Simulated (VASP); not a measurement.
# Co3SiSb2: accuracy against cost in the PAW data sets and plane-wave cutoff

A convergence test on Co3SiSb2: the PAW data sets and plane-wave cutoff. The atoms are off their equilibrium sites, so that forces can be compared too. The series runs use LDA, on a cell relaxed with PBE. The PAW data sets tried: minimal 64: Sb Co Si; recommended 54: Sb Co Si; semicore 64: Sb Co_sv Si; gw 64: Sb_d_GW Co_sv_GW Si_GW. The plane-wave cutoff tried: ENCUT = 160; ENCUT = 200; ENCUT = 240; ENCUT = 270; ENCUT = 310; ENCUT = 350; ENCUT = 430; ENCUT = 540. The cell is invented: it takes the structure of a Materials Project entry for Y2Co3Si (space group 166 there), with some of its atoms replaced by other elements, volume scaled by an estimate. It may not be a known or stable phase. Left out of this account: 1 further run (self-consistent run: it ended just at its time limit, and its output was not read).

Calculated with VASP 6.6.1; PBE, spin-polarised from a ferromagnetic start; plane waves and PAW (Sb, Co, Si), in the first sound run; inputs show where later runs differ.

## 1. Set-up

Before any relaxation, the start is as follows. It takes space group R-3m (No. 166, trigonal). The conventional cell has a = 4.904 Å, b = 4.904 Å, c = 10.791 Å, α = 90.00°, β = 90.00°, γ = 120.00°. Sb has 9 Co at 2.64 to 2.81 Å and 1 Sb at 2.74 Å and 3 Si at 2.86 Å nearest. Nearest to Co lie 2 Si at 2.29 Å and 4 Co at 2.45 Å and 6 Sb at 2.64 to 2.81 Å. Nearest to Si lie 6 Co at 2.29 Å and 6 Sb at 2.86 Å. It derives from Y2Co3Si. it takes the structure of a Materials Project entry for Y2Co3Si (space group 166 there), with some of its atoms replaced by other elements, volume scaled by an estimate. Farther neighbours are not listed.

Structure file:

```
Sb Co Si
1.0
     2.45194    1.41563    3.59707
    -2.45194    1.41563    3.59707
     0.00000   -2.83126    3.59707
Sb Co Si
2 3 1
Direct
  0.62678 0.62678 0.62678
  0.37322 0.37322 0.37322
  0.00000 0.50000 0.00000
  0.50000 0.00000 0.00000
  0.00000 0.00000 0.50000
  0.00000 0.00000 0.00000
```

## 2. Relaxation of the start cell

The start need not lie at this functional's minimum. ISIF = 3 frees volume, shape and positions, and EDIFFG sets the threshold on forces and stress at which the search stops. PBE, the usual starting point, adds the gradient of the density.

INCAR reads:

```
SYSTEM = Co3SiSb2
PREC = Accurate
ENCUT = 400
EDIFF = 1E-06
NELM = 100
ISMEAR = -1
SIGMA = 0.05
LREAL = .FALSE.
ALGO = Normal
GGA = PE
ISPIN = 2
MAGMOM = 0 0 2 2 2 0
LMAXMIX = 4
LORBIT = 11
LWAVE = .FALSE.
LCHARG = .FALSE.
KPAR = 2
IBRION = 2
NSW = 60
ISIF = 3
EDIFFG = -0.01
```

POSCAR reads:

```
Co3SiSb2
1.0
    2.4519450000      1.4156310000      3.5970740000
   -2.4519450000      1.4156310000      3.5970740000
    0.0000000000     -2.8312620000      3.5970740000
Sb Co Si
2 3 1
Direct
    0.6267770000      0.6267770000      0.6267770000
    0.3732230000      0.3732230000      0.3732230000
    0.0000000000      0.5000000000      0.0000000000
    0.5000000000      0.0000000000      0.0000000000
    0.0000000000      0.0000000000      0.5000000000
    0.0000000000      0.0000000000      0.0000000000
```

KPOINTS reads:

```
Automatic mesh
0
Gamma
6 6 6
0 0 0
```

Potentials, in the order of the species: Sb, Co and Si (PBE family, release 64).

Run with:

```
> mpirun -np 2 vasp_std
```

Log:

```text
[banner, memory and clock lines left out]
running    2 mpi-ranks, on    1 nodes
 distrk:  each k-point on    1 cores,    2 groups
 distr:  one band on    1 cores,    1 groups

 POSCAR found type information on POSCAR SbCoSi
 POSCAR found :  3 types and       6 ions
 LDA part: xc-table for (Slater+PW92), standard interpolation
 POSCAR, INCAR and KPOINTS ok, starting setup
 FFT: planning ... GRIDC
 FFT: planning ... GRID_SOFT
 FFT: planning ... GRID
 WAVECAR not read
 entering main loop
       N       E                     dE             d eps       ncg     rms          rms(c)
DAV:   1     0.245412938715E+03    0.24541E+03   -0.14198E+04  3456   0.131E+03
DAV:   2    -0.184941205052E+02   -0.26391E+03   -0.25600E+03  3459   0.324E+02
DAV:   3    -0.340218849504E+02   -0.15528E+02   -0.14859E+02  4141   0.940E+01
DAV:   4    -0.346109919771E+02   -0.58911E+00   -0.58174E+00  4246   0.171E+01
DAV:   5    -0.346300144342E+02   -0.19022E-01   -0.19003E-01  4411   0.304E+00    0.216E+01
DAV:   6    -0.385380406699E+02   -0.39080E+01   -0.53820E+01  4597   0.980E+01    0.213E+01
DAV:   7    -0.326784029105E+02    0.58596E+01   -0.29185E+01  4400   0.735E+01    0.815E+00
DAV:   8    -0.328100436911E+02   -0.13164E+00   -0.22630E+00  4238   0.950E+00    0.300E+00
DAV:   9    -0.327677260378E+02    0.42318E-01   -0.26882E-01  4499   0.630E+00    0.135E+00
DAV:  10    -0.327664776950E+02    0.12483E-02   -0.11605E-02  4475   0.896E-01    0.695E-01
DAV:  11    -0.327644383671E+02    0.20393E-02   -0.17696E-03  4585   0.375E-01    0.241E-01
DAV:  12    -0.327642169072E+02    0.22146E-03   -0.53876E-04  5091   0.268E-01    0.854E-02
DAV:  13    -0.327642020759E+02    0.14831E-04   -0.98041E-05  5258   0.999E-02    0.381E-02
DAV:  14    -0.327642026295E+02   -0.55364E-06   -0.10813E-05  4380   0.354E-02    0.138E-02
DAV:  15    -0.327642040752E+02   -0.14457E-05   -0.15423E-06  2042   0.133E-02    0.454E-03
DAV:  16    -0.327642041588E+02   -0.83580E-07   -0.37595E-07  1947   0.571E-03
   1 F= -.32764204E+02 E0= -.32749241E+02  d E =-.327642E+02  mag=     0.0001
 curvature:   0.00 expect dE= 0.000E+00 dE for cont linesearch  0.000E+00
 trial: gam= 0.00000 g(F)=  0.427E-01 g(S)=  0.589E+01 ort = 0.000E+00 (trialstep = 0.100E+01)
 search vector abs. value=  0.593E+01
 bond charge predicted
       N       E                     dE             d eps       ncg     rms          rms(c)
DAV:   1    -0.948164282657E+02   -0.62052E+02   -0.88728E+02  3478   0.388E+02    0.751E+01
DAV:   2    -0.146458289174E+03   -0.51642E+02   -0.13012E+03  5300   0.352E+02    0.768E+01
DAV:   3    -0.367673952728E+02    0.10969E+03   -0.90017E+02  5706   0.189E+02    0.299E+01
DAV:   4    -0.340111611569E+02    0.27562E+01   -0.67801E+01  4523   0.755E+01    0.209E+01
DAV:   5    -0.367750365753E+02   -0.27639E+01   -0.13269E+01  4245   0.426E+01    0.193E+01
DAV:   6    -0.330934702364E+02    0.36816E+01   -0.70292E+00  4754   0.259E+01    0.703E+00
DAV:   7    -0.328033921375E+02    0.29008E+00   -0.11347E+00  5285   0.897E+00    0.437E+00
DAV:   8    -0.327608032722E+02    0.42589E-01   -0.81363E-02  3968   0.183E+00    0.298E+00
DAV:   9    -0.327345746799E+02    0.26229E-01   -0.33097E-01  4526   0.639E+00    0.976E-01
DAV:  10    -0.327260994156E+02    0.84753E-02   -0.28748E-02  4757   0.195E+00    0.292E-01
DAV:  11    -0.327262065964E+02   -0.10718E-03   -0.29555E-03  5240   0.357E-01    0.139E-01
DAV:  12    -0.327260977278E+02    0.10887E-03   -0.23703E-04  4799   0.134E-01    0.808E-02
DAV:  13    -0.327260557977E+02    0.41930E-04   -0.13295E-04  4469   0.584E-02    0.320E-02
DAV:  14    -0.327260577465E+02   -0.19488E-05   -0.18744E-05  3945   0.360E-02    0.238E-02
DAV:  15    -0.327260596093E+02   -0.18628E-05   -0.43149E-06  2964   0.171E-02    0.147E-02
DAV:  16    -0.327260646931E+02   -0.50838E-05   -0.74494E-06  3729   0.251E-02    0.185E-02
DAV:  17    -0.327260529898E+02    0.11703E-04   -0.51933E-05  4785   0.769E-02    0.126E-02
DAV:  18    -0.327260478089E+02    0.51809E-05   -0.81002E-05  5313   0.867E-02    0.585E-03
DAV:  19    -0.327260489709E+02   -0.11619E-05   -0.37238E-06  3499   0.161E-02    0.475E-03
DAV:  20    -0.327260489873E+02   -0.16425E-07   -0.11684E-07  1821   0.339E-03
   2 F= -.32726049E+02 E0= -.32695665E+02  d E =0.381552E-01  mag=     0.0020
[... from here on, the cycles between the ionic steps are left out ...]
   3 F= -.33946998E+02 E0= -.33928612E+02  d E =-.118279E+01  mag=     0.0000
   4 F= -.33948275E+02 E0= -.33930048E+02  d E =-.118407E+01  mag=    -0.0000
   5 F= -.33948210E+02 E0= -.33930088E+02  d E =-.118401E+01  mag=     0.0000
   6 F= -.33979949E+02 E0= -.33961608E+02  d E =-.317392E-01  mag=    -0.0000
   7 F= -.33987806E+02 E0= -.33968923E+02  d E =-.395962E-01  mag=    -0.0000
   8 F= -.33996015E+02 E0= -.33976732E+02  d E =-.820842E-02  mag=     0.0000
   9 F= -.33996183E+02 E0= -.33976836E+02  d E =-.837730E-02  mag=    -0.0000
  10 F= -.33996181E+02 E0= -.33976810E+02  d E =-.837477E-02  mag=    -0.0000
  11 F= -.33996186E+02 E0= -.33976825E+02  d E =-.838027E-02  mag=     0.0000
  12 F= -.33996166E+02 E0= -.33976992E+02  d E =0.205129E-04  mag=    -0.0000
 trial-energy change:    0.000021  1 .order   -0.000018   -0.001618    0.001582
 step:   0.5196(harm=  0.5388)  dis= 0.00187  next Energy=   -33.996576 (dE=-0.390E-03)
 bond charge predicted
       N       E                     dE             d eps       ncg     rms          rms(c)
DAV:   1    -0.340009871359E+02   -0.48211E-02   -0.59800E-02  3644   0.297E+00    0.600E-01
DAV:   2    -0.340128056784E+02   -0.11819E-01   -0.13009E-01  4566   0.455E+00    0.100E+00
DAV:   3    -0.339965987423E+02    0.16207E-01   -0.62705E-02  4392   0.325E+00    0.108E-01
DAV:   4    -0.339965943501E+02    0.43923E-05   -0.21422E-03  3610   0.245E-01    0.628E-02
DAV:   5    -0.339965450634E+02    0.49287E-04   -0.14519E-04  4938   0.141E-01    0.260E-02
DAV:   6    -0.339965416122E+02    0.34512E-05   -0.90980E-06  3632   0.212E-02    0.125E-02
DAV:   7    -0.339965399649E+02    0.16473E-05   -0.52937E-06  3432   0.223E-02    0.123E-03
DAV:   8    -0.339965402298E+02   -0.26491E-06   -0.75998E-07  1897   0.634E-03
  13 F= -.33996540E+02 E0= -.33977271E+02  d E =-.353825E-03  mag=     0.0000
 curvature:  -0.30 expect dE=-0.690E-05 dE for cont linesearch -0.417E-07
 trial: gam= 0.00075 g(F)=  0.450E-06 g(S)=  0.222E-04 ort = 0.153E-04 (trialstep = 0.956E+00)
 search vector abs. value=  0.227E-04
 reached required accuracy - stopping structural energy minimisation
```

It took 4.9 min on 2 MPI ranks of Intel Xeon 6975P-C (Granite Rapids), shared host; peak memory 0.47 GiB.

The logs omit lines about the potential files and the build; timing stands in the text.

From OUTCAR (step 2):

```text
ion  position               nearest neighbor table
   1  0.627  0.627  0.627-   5 2.64   4 2.64   3 2.64   2 2.74   3 2.81   4 2.81   4 2.81   3 2.81
                             5 2.81   5 2.81   6 2.86   6 2.86   6 2.86   2 2.96   2 2.96   2 2.96
   2  0.373  0.373  0.373-   5 2.64   4 2.64   3 2.64   1 2.74   3 2.81   4 2.81   3 2.81   4 2.81
                             5 2.81   5 2.81   6 2.86   6 2.86   6 2.86   1 2.96   1 2.96   1 2.96
   3  0.000  0.500  0.000-   6 2.29   6 2.29   5 2.45   5 2.45   4 2.45   4 2.45   1 2.64   2 2.64
                             2 2.81   1 2.81   2 2.81   1 2.81
   4  0.500  0.000  0.000-   6 2.29   6 2.29   5 2.45   5 2.45   3 2.45   3 2.45   1 2.64   2 2.64
                             2 2.81   1 2.81   1 2.81   2 2.81
   5  0.000  0.000  0.500-   6 2.29   6 2.29   4 2.45   3 2.45   3 2.45   4 2.45   1 2.64   2 2.64
                             2 2.81   1 2.81   2 2.81   1 2.81
   6  0.000  0.000  0.000-   5 2.29   5 2.29   3 2.29   4 2.29   3 2.29   4 2.29   2 2.86   1 2.86
                             2 2.86   1 2.86   2 2.86   1 2.86

  LATTYP: Found a trigonal (rhomboedric) cell.
 ALAT       =     4.5776617145
 COS(alpha) =     0.4261953636

 Subroutine GETGRP returns: Found 12 space group operations
 (whereof 12 operations were pure point group operations)

The static configuration has the point symmetry D_3d.

 Found     32 irreducible k-points:

   k-points           NKPTS =     32   k-points in BZ     NKDIM =     32   number of bands    NBANDS=     27

   dimension x,y,z NGX =    30 NGY =   30 NGZ =   30
   dimension x,y,z NGXF=    60 NGYF=   60 NGZF=   60

   ENCUT  =  400.0 eV  29.40 Ry    5.42 a.u.   7.47  7.47  7.47*2*pi/ulx,y,z

   NELECT =      41.0000    total number of electrons

 k-points in reciprocal lattice and weights: Automatic mesh
   0.00000000  0.00000000  0.00000000       0.005
   0.16666667  0.00000000 -0.00000000       0.028
   0.33333333  0.00000000  0.00000000       0.028
   0.50000000  0.00000000  0.00000000       0.014
   0.16666667  0.16666667  0.00000000       0.028
   0.33333333  0.16666667  0.00000000       0.056
   0.50000000  0.16666667  0.00000000       0.056
  -0.33333333  0.16666667 -0.00000000       0.056
  -0.16666667  0.16666667  0.00000000       0.028
[...]
-0.33333333  0.50000000  0.33333333       0.028
   0.50000000  0.50000000  0.50000000       0.005

 average (electrostatic) potential at core
       1 -82.1801       2 -82.1801       3 -77.0023       4 -77.0023       5 -77.0023
       6 -78.5398

 E-fermi :  11.1478

 spin component 1
 k-point     1 :       0.0000    0.0000    0.0000
  band No.  band energies     occupation
    ...
     17      10.5090      1.00000
     18      10.6202      0.99997
     19      10.6760      0.99992
     20      10.6760      0.99992
     21      11.0810      0.79159
     22      11.5187      0.00060
     23      12.0712      0.00000
     24      12.0712      0.00000
     25      12.6545      0.00000
     26      12.6545      0.00000
    ...

 k-point     2 :       0.1667    0.0000   -0.0000
  band No.  band energies     occupation
    ...
     17      10.5676      0.99999
     18      10.5932      0.99998
     19      10.6755      0.99992
     20      10.7663      0.99951
     21      11.1063      0.69633
     22      11.1958      0.27659
     23      11.8177      0.00000
     24      11.8702      0.00000
     25      12.5539      0.00000
     26      12.9364      0.00000
    ...

 k-point     3 :       0.3333    0.0000    0.0000
  band No.  band energies     occupation
    ...
     17      10.5424      0.99999
     18      10.6971      0.99988
     19      10.7104      0.99984
     20      10.8104      0.99883
     21      10.9341      0.98625
     22      11.3227      0.02933
     23      11.7376      0.00001
     24      11.9896      0.00000
     25      13.1312      0.00000
     26      13.7104      0.00000
    ...

 k-point     4 :       0.5000    0.0000    0.0000
  band No.  band energies     occupation
    ...
     17      10.5383      0.99999
     18      10.6338      0.99997
     19      10.7664      0.99951
     20      10.7765      0.99940
     21      10.9379      0.98518
     22      11.5537      0.00030
     23      11.9425      0.00000
     24      12.2531      0.00000
     25      12.9520      0.00000
     26      13.3236      0.00000
    ...

 k-point     5 :       0.1667    0.1667    0.0000
  band No.  band energies     occupation
    ...
     17      10.4342      1.00000
     18      10.5578      0.99999
     19      10.6484      0.99995
     20      10.7508      0.99964
     21      10.9387      0.98494
     22      11.3115      0.03643
     23      11.7559      0.00001
     24      11.9026      0.00000
     25      13.1793      0.00000
     26      13.6525      0.00000
    ...

 k-point     6 :       0.3333    0.1667    0.0000
  band No.  band energies     occupation
    ...
     17      10.3760      1.00000
     18      10.5664      0.99999
     19      10.6457      0.99996
     20      10.8227      0.99850
     21      10.9615      0.97645
     22      11.3923      0.00747
     23      12.0068      0.00000
     24      12.1464      0.00000
     25      13.5236      0.00000
     26      13.7365      0.00000
    ...

  Total       -0.0199564     -0.0199564      0.0443545      0.0000000      0.0000000      0.0000000
  in kB       -0.3613386     -0.3613385      0.8030992      0.0000000      0.0000000      0.0000000
  external PRESSURE =       0.0268074 kB  Pullay stress =       0.0000000 kB

  energy-cutoff  :      400.00
  volume of cell :       88.49
      direct lattice vectors                 reciprocal lattice vectors
     2.619970081  1.512640303  3.721310457     0.190841874  0.110182617  0.089574180
    -2.619970081  1.512640303  3.721310457    -0.190841874  0.110182617  0.089574180
    -0.000000000 -3.025280607  3.721310457     0.000000000 -0.220365233  0.089574180

 POSITION                                       TOTAL-FORCE (eV/Angst)
 -----------------------------------------------------------------------------------
     -0.00000      0.00000      7.06708         0.000000      0.000000     -0.002159
     -0.00000      0.00000      4.09685        -0.000000     -0.000000      0.002159
     -1.30999      0.75632      1.86066        -0.000000      0.000000      0.000000
      1.30999      0.75632      1.86066         0.000000      0.000000      0.000000
     -0.00000     -1.51264      1.86066        -0.000000      0.000000      0.000000
     -0.00000      0.00000      0.00000         0.000000      0.000000      0.000000
 -----------------------------------------------------------------------------------
    total drift:                               -0.000000     -0.000000      0.000000

  FREE ENERGIE OF THE ION-ELECTRON SYSTEM (eV)
  ---------------------------------------------------
  free  energy   TOTEN  =       -33.9965402298 eV

  energy  without entropy=      -33.9580023177  energy(sigma->0) =      -33.97727127

 reached required accuracy - stopping structural energy minimisation

 total charge
# of ion       s       p       d       tot
------------------------------------------
    1        1.207   1.092   0.095   2.394
    2        1.207   1.092   0.095   2.394
    3        0.399   0.413   7.462   8.274
    4        0.399   0.413   7.462   8.274
    5        0.399   0.413   7.462   8.274
    6        0.762   0.847   0.000   1.609
--------------------------------------------------
tot          4.373   4.272  22.576  31.220

 magnetization (x)
# of ion       s       p       d       tot
------------------------------------------
    1       -0.000  -0.000  -0.000  -0.000
    2       -0.000  -0.000  -0.000  -0.000
    3        0.000   0.000   0.000   0.000
    4        0.000   0.000   0.000   0.000
    5        0.000   0.000   0.000   0.000
    6       -0.000  -0.000   0.000  -0.000
--------------------------------------------------
tot          0.000  -0.000   0.000   0.000

[... 3 further parts left out ...]
```

CONTCAR:

```
Co3SiSb2
   1.00000000000000
     2.6199700806709392    1.5126403033506082    3.7213104569775113
    -2.6199700806709392    1.5126403033506082    3.7213104569775113
    -0.0000000000000000   -3.0252806067012163    3.7213104569775113
  Sb              Co              Si
     2     3     1
Direct
     0.6330277382431754    0.6330277382431754    0.6330277382431754
     0.3669722617568247    0.3669722617568247    0.3669722617568247
     0.0000000000000000    0.5000000000000000    0.0000000000000000
     0.5000000000000000    0.0000000000000000    0.0000000000000000
     0.0000000000000000    0.0000000000000000    0.5000000000000000
     0.0000000000000000    0.0000000000000000    0.0000000000000000
```

The moments of the start collapse, so the state is non-magnetic; other starts or orders were not tried. The k-mesh is coarse for a metal. LASPH is off, so gradient terms of the non-spherical density inside the spheres are left out; for open d or f shells this can shift gaps and moments. After so large a change of volume the plane waves of the start cell no longer fit, so the final stress carries a basis-set error. The run keeps the 12 symmetry operations of its start, so it cannot find a distortion of lower symmetry.

Relaxation path:

| step | energy less that of the first step (eV) | largest force (eV/Å) | pressure (GPa) | volume (Å³) |
| --- | --- | --- | --- | --- |
| 1 | 0.0000 | 0.6655 | 33.42 | 74.91 |
| 2 | 0.0382 | 0.3044 | -17.38 | 106.84 |
| 3 | -1.1828 | 0.3536 | -0.92 | 88.57 |
| 4 | -1.1841 | 0.3575 | -0.27 | 88.17 |
| 5 | -1.1840 | 0.3606 | 0.17 | 87.89 |
| 6 | -1.2157 | 0.3411 | 0.31 | 88.01 |
| 7 | -1.2236 | 0.3095 | 0.41 | 88.10 |
| 8 | -1.2318 | 0.0670 | -0.26 | 88.63 |
| 9 | -1.2320 | 0.0336 | -0.27 | 88.71 |
| 10 | -1.2320 | 0.0219 | -0.36 | 88.74 |
| 11 | -1.2320 | 0.0273 | -0.44 | 88.73 |
| 12 | -1.2320 | 0.0331 | 0.44 | 88.24 |
| 13 | -1.2323 | 0.0022 | 0.00 | 88.49 |

| conventional cell, symmetrised | before | after | change |
| --- | --- | --- | --- |
| a (Å) | 4.904 | 5.240 | +6.9 % |
| b (Å) | 4.904 | 5.240 | +6.9 % |
| c (Å) | 10.791 | 11.164 | +3.5 % |
| volume (Å³/atom) | 12.49 | 14.75 | +18.1 % |

The atoms that moved most (Å, as changes of fractional coordinates times the final cell):

| atom | dx | dy | dz | length |
| --- | --- | --- | --- | --- |
| Sb2 | 0.000 | 0.000 | -0.070 | 0.070 |
| Sb1 | 0.000 | 0.000 | 0.070 | 0.070 |

Final coordinates:

```xyz
6
Lattice="2.6200 1.5126 3.7213 -2.6200 1.5126 3.7213 0.0000 -3.0253 3.7213" Properties=species:S:1:pos:R:3 pbc="T T T"
Sb    0.0000    0.0000    7.0671
Sb    0.0000    0.0000    4.0969
Co   -1.3100    0.7563    1.8607
Co    1.3100    0.7563    1.8607
Co    0.0000   -1.5126    1.8607
Si    0.0000    0.0000    0.0000
```

Numbers from this step:

```yaml
electrons: 41
bands: 27
irreducible_k_points: 32
symmetry_operations: 12
free_energy_toten: -34.00 eV
energy_at_zero_smearing: -33.98 eV
fermi_energy: 11.15 eV
pressure: 0.002681 GPa
metallic: yes
scf_cycles_over_all_ionic_steps: 119
```

The spin moment in the PAW sphere vanishes on all atoms.

It ends with a largest force of 0.002 eV/Å and a pressure of 0.00 GPa.

[end of part 1 of 4]

[Lines on the potential files, build, host, timing and source positions are cut from VASP's logs without a mark.]

[Logs are printed without paths, hosts, clocks, repeated set-up lines and the standing remarks that a program may print on its own settings, such as how far it seeks lower states.]

[Hosts, paths, dates, database ids (printed as entryN), source tags and the programs' standing remarks are cut or masked in the printed files.]

[A measured line is paired with the nearest computed mode of its activity, which favours agreement.]

[In band tables of VASP the shares of atoms and orbitals are scaled to a sum of 1 inside the atoms' spheres.]
